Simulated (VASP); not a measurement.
# LaTiO3 (Pm-3m) in VASP: further runs

LaTiO3 is run at these levels: PBEsol; tasks: single point.

Program: VASP 6.6.1. These are calculated values, not measurements. Logs are shortened: lines on timing, memory, paths and dates and some standing lists are left out, and cuts for length are marked.

**1. The cell of the first run**

Symmetry: Pm-3m, No. 221, cubic system. Conventional cell: a = 3.813 Å, b = 3.813 Å, c = 3.813 Å, α = 90.00°, β = 90.00°, γ = 90.00°. La (site symmetry m-3m) has 12 O at 2.70 Å and 8 Ti at 3.30 Å within 3.6 Å. Within 2.5 Å of Ti (site symmetry m-3m) lie 6 O at 1.91 Å. Within 2.5 Å of O (site symmetry 4/mmm) lie 2 Ti at 1.91 Å.

**2. Single point, PBEsol**

File INCAR:

```
SYSTEM = LaTiO3
  PREC = Accurate
  ENCUT = 520
  EDIFF = 1E-6
  ISMEAR = -1
  SIGMA = 0.1
  LREAL = .FALSE.
  LASPH = .TRUE.
  NELM = 60
  ALGO = Normal
  ISIF = 2
  LWAVE = .FALSE.
  LCHARG = .TRUE.
  GGA = PS
  LELF = .TRUE.
  LVHAR = .TRUE.
  NBANDS = 28
```

File KPOINTS:

```
Automatic mesh
0
G
  6 6 6
  0 0 0
```

File POSCAR:

```
LaTiO3
1.0
    3.8125481988      0.0000000000      0.0000000000
    0.0000000000      3.8125481988      0.0000000000
    0.0000000000      0.0000000000      3.8125481988
La Ti O
1 1 3
Direct
    0.0000000000      0.0000000000      0.0000000000
    0.5000000000      0.5000000000      0.5000000000
    0.5000000000      0.5000000000      0.0000000000
    0.0000000000      0.5000000000      0.5000000000
    0.5000000000      0.0000000000      0.5000000000
```

Potentials or basis: VASP PAW PBE potentials, release 64 (La, Ti_sv, O).

The run is started by

```
$ cat potpaw_PBE.64/La/POTCAR potpaw_PBE.64/Ti_sv/POTCAR potpaw_PBE.64/O/POTCAR > POTCAR
$ mpirun -np 1 vasp_std > vasp.out
```

OUTCAR:

```text
SYSTEM = LaTiO3
   PREC = Accurate
   ENCUT = 520
   EDIFF = 1E-6
   ISMEAR = -1
   LREAL = .FALSE.
   LASPH = .TRUE.
   NELM = 60
   ISIF = 2
   GGA = PS

 ion  position               nearest neighbor table
   1  0.000  0.000  0.000-   3 2.70   4 2.70   5 2.70   4 2.70   5 2.70   3 2.70   4 2.70   4 2.70
                             3 2.70   5 2.70   5 2.70   3 2.70   2 3.30   2 3.30   2 3.30   2 3.30
   2  0.500  0.500  0.500-   3 1.91   4 1.91   5 1.91   3 1.91   5 1.91   4 1.91   1 3.30   1 3.30
                             1 3.30   1 3.30   1 3.30   1 3.30   1 3.30   1 3.30
   3  0.500  0.500  0.000-   2 1.91   2 1.91   1 2.70   1 2.70   1 2.70   1 2.70
   4  0.000  0.500  0.500-   2 1.91   2 1.91   1 2.70   1 2.70   1 2.70   1 2.70
   5  0.500  0.000  0.500-   2 1.91   2 1.91   1 2.70   1 2.70   1 2.70   1 2.70

  LATTYP: Found a simple cubic cell.
 ALAT       =     3.8125481988

  Lattice vectors:

 A1 = (   3.8125481988,   0.0000000000,   0.0000000000)
 A2 = (   0.0000000000,   3.8125481988,   0.0000000000)
 A3 = (   0.0000000000,   0.0000000000,   3.8125481988)

Analysis of symmetry for initial positions (statically):
=====================================================================
 Subroutine PRICEL returns:
 Original cell was already a primitive cell.

 Routine SETGRP: Setting up the symmetry group for a
 simple cubic supercell.

 Subroutine GETGRP returns: Found 48 space group operations
 (whereof 48 operations were pure point group operations)
 out of a pool of 48 trial point group operations.

The static configuration has the point symmetry O_h .

Analysis of symmetry for dynamics (positions and initial velocities):
=====================================================================
 Subroutine PRICEL returns:
 Original cell was already a primitive cell.

 Routine SETGRP: Setting up the symmetry group for a
 simple cubic supercell.

 Subroutine GETGRP returns: Found 48 space group operations
 (whereof 48 operations were pure point group operations)
 out of a pool of 48 trial point group operations.

The dynamic configuration has the point symmetry O_h .

 Subroutine INISYM returns: Found 48 space group operations
 (whereof 48 operations are pure point group operations),
 and found     1 'primitive' translations

----------------------------------------------------------------------------------------

                                     Primitive cell

  volume of cell :      55.4174

  direct lattice vectors                    reciprocal lattice vectors
     3.812548199  0.000000000  0.000000000     0.262291766  0.000000000  0.000000000
     0.000000000  3.812548199  0.000000000     0.000000000  0.262291766  0.000000000
     0.000000000  0.000000000  3.812548199     0.000000000  0.000000000  0.262291766

  length of vectors
     3.812548199  3.812548199  3.812548199     0.262291766  0.262291766  0.262291766

  position of ions in fractional coordinates (direct lattice)
     0.000000000  0.000000000  0.000000000
     0.500000000  0.500000000  0.500000000
     0.500000000  0.500000000  0.000000000
     0.000000000  0.500000000  0.500000000
     0.500000000  0.000000000  0.500000000

  ion indices of the primitive-cell ions
   primitive index   ion index
                 1           1
                 2           2
                 3           3
                 4           4
                 5           5

----------------------------------------------------------------------------------------

 KPOINTS: Automatic mesh

Automatic generation of k-mesh.
 Grid dimensions read from file:
 generate k-points for:    6    6    6

 Generating k-lattice:

  Cartesian coordinates                     Fractional coordinates (reciprocal lattice)
     0.043715294  0.000000000  0.000000000     0.166666667  0.000000000  0.000000000
     0.000000000  0.043715294  0.000000000     0.000000000  0.166666667  0.000000000
     0.000000000  0.000000000  0.043715294     0.000000000  0.000000000  0.166666667

  Length of vectors
     0.043715294  0.043715294  0.043715294

  Shift w.r.t. Gamma in fractional coordinates (k-lattice)
     0.000000000  0.000000000  0.000000000

 Subroutine IBZKPT returns following result:
 ===========================================

 Found     20 irreducible k-points:

 Following reciprocal coordinates:
            Coordinates               Weight
  0.000000  0.000000  0.000000      1.000000
  0.166667  0.000000  0.000000      6.000000
  0.333333  0.000000  0.000000      6.000000
  0.500000  0.000000  0.000000      3.000000
  0.166667  0.166667  0.000000     12.000000
  0.333333  0.166667  0.000000     24.000000
[... 12 lines left out ...]
  0.500000  0.500000  0.333333      6.000000
  0.500000  0.500000  0.500000      1.000000
   k-points           NKPTS =     20   k-points in BZ     NKDIM =     20   number of bands    NBANDS=     28
   number of dos      NEDOS =    301   number of ions     NIONS =      5
   total plane-waves  NPLWV =  21952
   dimension x,y,z NGX =    28 NGY =   28 NGZ =   28
   dimension x,y,z NGXF=    56 NGYF=   56 NGZF=   56
   ions per type =               1   1   3
   NGX,Y,Z   is equivalent  to a cutoff of  12.21, 12.21, 12.21 a.u.
   NGXF,Y,Z  is equivalent  to a cutoff of  24.42, 24.42, 24.42 a.u.
 SYSTEM =  LaTiO3
   PREC   = accura    normal or accurate (medium, high low for compatibility)
   ISTART =      0    job   : 0-new  1-cont  2-samecut
   ICHARG =      2    charge: 1-file 2-atom 10-const
   ISPIN  =      1    spin polarized calculation?
   LNONCOLLINEAR =      F non collinear calculations
   LSORBIT =      F    spin-orbit coupling
   LASPH  =      T    aspherical Exc in radial PAW
   ENCUT  =  520.0 eV  38.22 Ry    6.18 a.u.   7.09  7.09  7.09*2*pi/ulx,y,z
   NELM   =     60;   NELMIN=  2; NELMDL= -5     # of ELM steps
   EDIFF  = 0.1E-05   stopping-criterion for ELM
   LREAL  =      F    real-space projection
   EDIFFG = 0.1E-04   stopping-criterion for IOM
   NSW    =      0    number of steps for IOM
   IBRION =     -1    ionic relax: 0-MD 1-quasi-New 2-CG
   NFREE  =      0    steps in history (QN), initial steepest desc. (CG)
   ISIF   =      2    stress and relaxation
   ISYM   =      2    0-nonsym 1-usesym 2-fastsym
   POTIM  = 0.5000    time-step for ionic-motion
   TEBEG  =    0.0;   TEEND  =   0.0 temperature during run
   PSTRESS=    0.0 pullay stress
   NELECT =      41.0000    total number of electrons
   NUPDOWN=      -1.0000    fix difference up-down
   EMIN   =  10.00;   EMAX   =-10.00  energy-range for DOS
   EFERMI =   0.00;   METHOD = LEGACY
   ISMEAR =    -1;   SIGMA  =   0.10  broadening in eV -4-tet -1-fermi 0-gaus
   EFERMI_NEDOS =   21; number of points for ismear=-14 and -15
   IALGO  =     38    algorithm
   IMIX   =      4    mixing-type and parameters
     AMIX     =   0.40;   BMIX     =  1.00
     AMIX_MAG =   1.60;   BMIX_MAG =  1.00
  volume/ion in A,a.u.               =      11.08        74.79
  Fermi-wavevector in a.u.,A,eV,Ry     =   1.480656  2.798034 29.828618  2.192342
  Thomas-Fermi vector in A             =   2.594663
   LORBIT       =      0    0 simple, 1 ext, 2 COOP (PROOUT), +10 PAW based schemes
   GGA     = PS    functional components
   LHFCALC =     F    Hartree Fock is set to
   AEXX    =    0.0000 exact exchange contribution
   IVDW    =     0    specifies the selected vdW correction
   LEPSILON=     F    determine dielectric tensor
   LRPA    =     F    only Hartree local field effects (RPA)
 non-spin polarized calculation
  energy-cutoff  :      520.00
  volume of cell :       55.42
 maximum number of plane-waves:      1510
   NGX = 15   NGY = 15   NGZ = 15

 number of electron      40.9999991 magnetization

 Free energy of the ion-electron system (eV)
  ---------------------------------------------------
  ext. energy  EPLUGINS =         0.00000000
  ---------------------------------------------------
  free energy    TOTEN  =       -45.56552327 eV

  energy without entropy =      -45.50257446  energy(sigma->0) =      -45.53404886

 E-fermi :  11.7722     XC(G=0): -12.4176

 val. band max:       11.6878086868   @ k =   0.1667   0.1667   0.1667
 cond. band min:      11.8612314477   @ k =   0.1667   0.1667   0.1667
 fundamental gap:      0.1734227609
 Fermi energy:        11.7722339500

 k-point     1 :       0.0000    0.0000    0.0000
  band No.  band energies     occupation
      1     -45.9250      2.00000
      2     -22.4552      2.00000
      3     -22.4552      2.00000
      4     -22.4552      2.00000
      5     -21.9848      2.00000
      6      -9.3159      2.00000
[... 20 lines left out ...]
     27      13.4815      0.00000
     28      13.4815      0.00000

 k-point     2 :       0.1667    0.0000    0.0000
  band No.  band energies     occupation
      1     -45.9242      2.00000
      2     -22.5203      2.00000
      3     -22.4537      2.00000
      4     -22.4537      2.00000
      5     -21.9294      2.00000
      6      -9.4430      2.00000
[... 20 lines left out ...]
     27      13.4757      0.00000
     28      13.4762      0.00000

 k-point     3 :       0.3333    0.0000    0.0000
  band No.  band energies     occupation
      1     -45.9227      2.00000
      2     -22.6281      2.00000
      3     -22.4505      2.00000
      4     -22.4505      2.00000
      5     -21.8393      2.00000
      6      -9.8109      2.00000
[... 20 lines left out ...]
     27      13.4897      0.00000
     28      13.4916      0.00000

 k-point     4 :       0.5000    0.0000    0.0000
  band No.  band energies     occupation
      1     -45.9220      2.00000
      2     -22.6756      2.00000
      3     -22.4490      2.00000
      4     -22.4490      2.00000
      5     -21.7997      2.00000
      6      -9.9979      2.00000
[... 454 lines left out ...]
     27      13.5780      0.00000
     28      13.8941      0.00000

 k-point    19 :       0.5000    0.5000    0.3333
  band No.  band energies     occupation
      1     -45.9169      2.00000
      2     -22.5822      2.00000
      3     -22.5822      2.00000
      4     -22.5464      2.00000
      5     -21.7693      2.00000
      6      -8.1455      2.00000
[... 20 lines left out ...]
     27      13.5334      0.00000
     28      14.0851      0.00000

 k-point    20 :       0.5000    0.5000    0.5000
  band No.  band energies     occupation
      1     -45.9162      2.00000
      2     -22.5799      2.00000
      3     -22.5799      2.00000
      4     -22.5799      2.00000
      5     -21.7524      2.00000
      6      -7.8972      2.00000
[... 20 lines left out ...]
     27      13.6239      0.00000
     28      13.7658      0.00000

------------------------ aborting loop because EDIFF is reached ----------------------------------------

  FORCE on cell =-STRESS in cart. coord.  units (eV):
  Direction    XX          YY          ZZ          XY          YZ          ZX
  --------------------------------------------------------------------------------------
  -------------------------------------------------------------------------------------
  Total        6.0272158      6.0272158      6.0272158     -0.0000000      0.0000000     -0.0000000
  in kB      174.2534132    174.2534132    174.2534132     -0.0000000      0.0000000     -0.0000000
  external PRESSURE =     174.2534132 kB  Pullay stress =       0.0000000 kB

 VOLUME and BASIS-vectors are now :
 -----------------------------------------------------------------------------
  energy-cutoff  :      520.00
  volume of cell :       55.42
      direct lattice vectors                 reciprocal lattice vectors
     3.812548199  0.000000000  0.000000000     0.262291766  0.000000000  0.000000000
     0.000000000  3.812548199  0.000000000     0.000000000  0.262291766  0.000000000
     0.000000000  0.000000000  3.812548199     0.000000000  0.000000000  0.262291766

 POSITION                                       TOTAL-FORCE (eV/Angst)
 -----------------------------------------------------------------------------------
      0.00000      0.00000      0.00000         0.000000      0.000000      0.000000
      1.90627      1.90627      1.90627         0.000000      0.000000      0.000000
      1.90627      1.90627      0.00000         0.000000      0.000000      0.000000
      0.00000      1.90627      1.90627         0.000000      0.000000      0.000000
      1.90627      0.00000      1.90627         0.000000      0.000000      0.000000
 -----------------------------------------------------------------------------------
    total drift:                                0.000000      0.000000      0.000000

  FREE ENERGIE OF THE ION-ELECTRON SYSTEM (eV)
  ---------------------------------------------------
  free  energy   TOTEN  =       -45.5655232690 eV

  energy  without entropy=      -45.5025744563  energy(sigma->0) =      -45.53404886
```

It took 19 s on 1 thread of Intel Xeon 6975P-C (Granite Rapids), shared host; peak memory 0.18 GiB.

What came out:

* Free energy: -45.5655 eV
* Pressure: 17.4 GPa

Caveat: the PAW data sets were made with another functional, which shifts forces and pressure a little; spin-orbit coupling is left out, which moves the levels of the heavy elements; an odd number of electrons without spin polarisation forces a metal; a magnetic or distorted state may lie lower; semilocal functionals often make such compounds metallic where correlation or magnetic order opens a gap, which also shifts bond lengths.

(Continued in part 2 of 2.)
